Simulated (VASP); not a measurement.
# Which magnetic order does YbAs take?, part 3 of 3

Aim: compare collinear orders of YbAs. The start is a cell from a database of measured crystal structures.

VASP 6.6.1, plane waves and PAW; the level of theory is named at each step.

Still holding for the runs below: DFT+U on an f shell has many metastable occupations, and no search among them was made.

So far. Step 2 (Magnetic order, 2 atoms, start order ferro): The largest moment at the end is 0.00 μB, and the moments of the cell sum to 0.00 μB.

**3. Magnetic order, 4 atoms, start order antiferro q=(0,0,1/2) (continued)**

Level of this step: PBE, DFT+U (Yb f 6 eV), spin-polarised, from moments of both signs; plane waves and PAW (Yb, As) (VASP).

Valence density in the ac plane at fractional y = 0.000, with atoms of Yb within 0.2 Å of it. It is the smooth field of the valence electrons, not physical close to the nuclei.

Ten steps, logarithmic in the rise over the least value, from '_' (0 e/Å³) to '@' (22 e/Å³), each cell a mean:
```
@@@@%%++..__________..--##%%
%%%%##++::____________..--**
==++++--..________________::
__......____________________
____________________________
____________________________
____________________________
______________________....__
::..________________::--==--
**--..____________..--++####
@@##==..____________--**%%@@
@@@@##==____________::++%%@@
@@@@%%++..__________..--##%%
%%%%##++::____________..--**
==++++--..________________::
....::..____________________
____________________________
____________________________
____________________________
______________________....__
..__________________..------
**==..____________..--++####
%%##==..____________--**%%@@
@@@@##==____________::++%%@@
```
Columns run along a (4.0 Å), rows up along c (8.1 Å). Atoms in or near the plane, at fractional coordinates: Yb at (0.00, 0.00), Yb at (0.00, 0.50).

The largest moment at the end is 0.00 μB, and the moments of the cell sum to 0.00 μB.

**4. Magnetic order, 4 atoms, start order antiferro q=(0,1/2,1/2)**

INCAR

```
SYSTEM = YbAs
PREC = Accurate
ENCUT = 420
EDIFF = 1E-06
NELM = 150
ISMEAR = -1
SIGMA = 0.05
LREAL = .FALSE.
ALGO = Normal
GGA = PE
NBANDS = 40
ISPIN = 2
MAGMOM = 1 -1 0 0
LDAU = .TRUE.
LDAUTYPE = 2
LDAUL = 3 -1
LDAUU = 6 0
LDAUJ = 0 0
LDAUPRINT = 1
LASPH = .TRUE.
LMAXMIX = 6
AMIX = 0.2
BMIX = 1E-04
AMIX_MAG = 0.8
BMIX_MAG = 1E-04
LORBIT = 11
LWAVE = .FALSE.
LCHARG = .FALSE.
KPAR = 4
```

POSCAR

```
YbAs
1.0
    0.0000000000      2.8490000000      2.8490000000
    5.6980000000      0.0000000000      5.6980000000
    5.6980000000      2.8490000000      2.8490000000
Yb As
2 2
Direct
    0.0000000000      0.0000000000      0.0000000000
    0.0000000000      0.5000000000      0.0000000000
    0.5000000000      0.0000000000      0.5000000000
    0.5000000000      0.5000000000      0.5000000000
```

KPOINTS

```
Automatic mesh
0
Gamma
12 6 12
0 0 0
```

PAW data sets: Yb and As (PBE family, release 64).

On the command line:

```console
> mpirun -np 4 vasp_std
```

Log:

```text
[banner, memory and clock lines left out]
running    4 mpi-ranks, on    1 nodes
[...]
LDA part: xc-table for (Slater+PW92), standard interpolation
 POSCAR, INCAR and KPOINTS ok, starting setup
[...]
entering main loop
       N       E                     dE             d eps       ncg     rms          rms(c)
DAV:   1     0.409390244493E+03    0.40939E+03   -0.17104E+04 25144   0.797E+03
DAV:   2     0.637128356869E+02   -0.34568E+03   -0.32526E+03 24112   0.108E+03
DAV:   3    -0.285210737905E+01   -0.66565E+02   -0.64682E+02 20568   0.205E+02
DAV:   4    -0.147389863606E+02   -0.11887E+02   -0.11744E+02 28536   0.843E+01
[...]
DAV:  21    -0.183542053005E+02   -0.75519E-05   -0.83667E-05 29544   0.383E-01    0.174E-01
DAV:  22    -0.183542171624E+02   -0.11862E-04   -0.12307E-04 26768   0.851E-02    0.102E-01
DAV:  23    -0.183542174965E+02   -0.33415E-06   -0.28070E-06 13968   0.250E-02
   1 F= -.18354217E+02 E0= -.18336184E+02  d E =-.360666E-01  mag=     0.0000
```

The job ended after 7.5 min (4 MPI ranks of Intel Xeon Platinum 8259CL at 2.50GHz (Skylake/Cascade Lake), shared host; peak memory 2.4 GiB; 30 min of CPU time).

OUTCAR, selected parts (step 4):

```text
  Total        2.9629120      2.9569359      2.9569359     -0.0000000     -0.0000000      0.0000000
  in kB       51.3206329     51.2171197     51.2171197     -0.0000000     -0.0000000      0.0000000
  external PRESSURE =      51.2516241 kB  Pullay stress =       0.0000000 kB

 POSITION                                       TOTAL-FORCE (eV/Angst)
 -----------------------------------------------------------------------------------
      0.00000      0.00000      0.00000         0.000000      0.000000      0.000000
      2.84900      0.00000      2.84900         0.000000     -0.000000     -0.000000
      2.84900      2.84900      2.84900         0.000000      0.000000      0.000000
      5.69800      2.84900      5.69800        -0.000000      0.000000     -0.000000
 -----------------------------------------------------------------------------------
    total drift:                                0.000000      0.000000      0.000000

  FREE ENERGIE OF THE ION-ELECTRON SYSTEM (eV)
  ---------------------------------------------------
  free  energy   TOTEN  =       -18.3542174965 eV

  energy  without entropy=      -18.3181508759  energy(sigma->0) =      -18.33618419

 magnetization (x)
# of ion       s       p       d       f       tot
--------------------------------------------------
    1        0.000   0.000  -0.000  -0.002  -0.001
    2       -0.000  -0.000   0.000   0.002   0.001
    3        0.000   0.000   0.000   0.000   0.000
    4       -0.000  -0.000  -0.000   0.000  -0.000
--------------------------------------------------
tot          0.000   0.000   0.000   0.000   0.000

[... 3 further parts left out ...]
[key lines of the parts left out:]
E-fermi :   2.5233
```

The largest moment at the end is 0.00 μB, and the moments of the cell sum to 0.00 μB.

**5. Summary**

This step: collinear magnetic orders, PBE, DFT+U (Yb f 6 eV); plane waves and PAW (VASP 6.6.1).

Derived from the runs above.

This step gave:

| Quantity | Value |
| --- | --- |
| mean moment in the lowest run | 0 μB |

Orders, by row:

| order | signs | energy above the lowest (meV/magnetic atom) | total moment (μB) | mean moment on carriers (μB) | gap on the mesh (eV) | signs at the end, of the atoms given a moment |
| --- | --- | --- | --- | --- | --- | --- |
| ferro | + | 0.12 | 6.59e-4 | 0 | 0 | 0 |
| antiferro q=(0,0,1/2) | +- | 0.03 | 0 | 0.002 | 0 | 00 |
| antiferro q=(0,1/2,1/2) | +- | 0 | 0 | 0.001 | 0 | 00 |

**6. What came out**

| Item | Value |
| --- | --- |
| lowest order | nm |
| mean moment in the lowest run | 0.001 μB |

What this shows: The lowest run started as antiferro q=(0,1/2,1/2) and holds 0.00 μB on average over the atoms that were given a moment. The starts antiferro q=(0,1/2,1/2), antiferro q=(0,0,1/2) and ferro ended within 0.5 meV of each other, with moments of like size, so they probably reached one state. The lowest state carries next to no moment. The starts ferro, antiferro q=(0,0,1/2) and antiferro q=(0,1/2,1/2) ended with other signs than typed, or lost moments. The cell was not relaxed for each state; their pressures run from 5.1 to 5.6 GPa, which can move the order. Only these collinear orders were tried, and their comparison leaves spin-orbit coupling out.

[Lines on the potential files, build, host, timing and source positions are cut from VASP's logs without a mark.]

[Logs are printed without paths, hosts, clocks, repeated set-up lines and the standing remarks that a program may print on its own settings, such as how far it seeks lower states.]

[Hosts, paths, dates, database ids (printed as entryN), source tags and the programs' standing remarks are cut or masked in the printed files.]

[Runs that stopped without an error message from VASP are left out.]

[In band tables of VASP the shares of atoms and orbitals are scaled to a sum of 1 inside the atoms' spheres.]
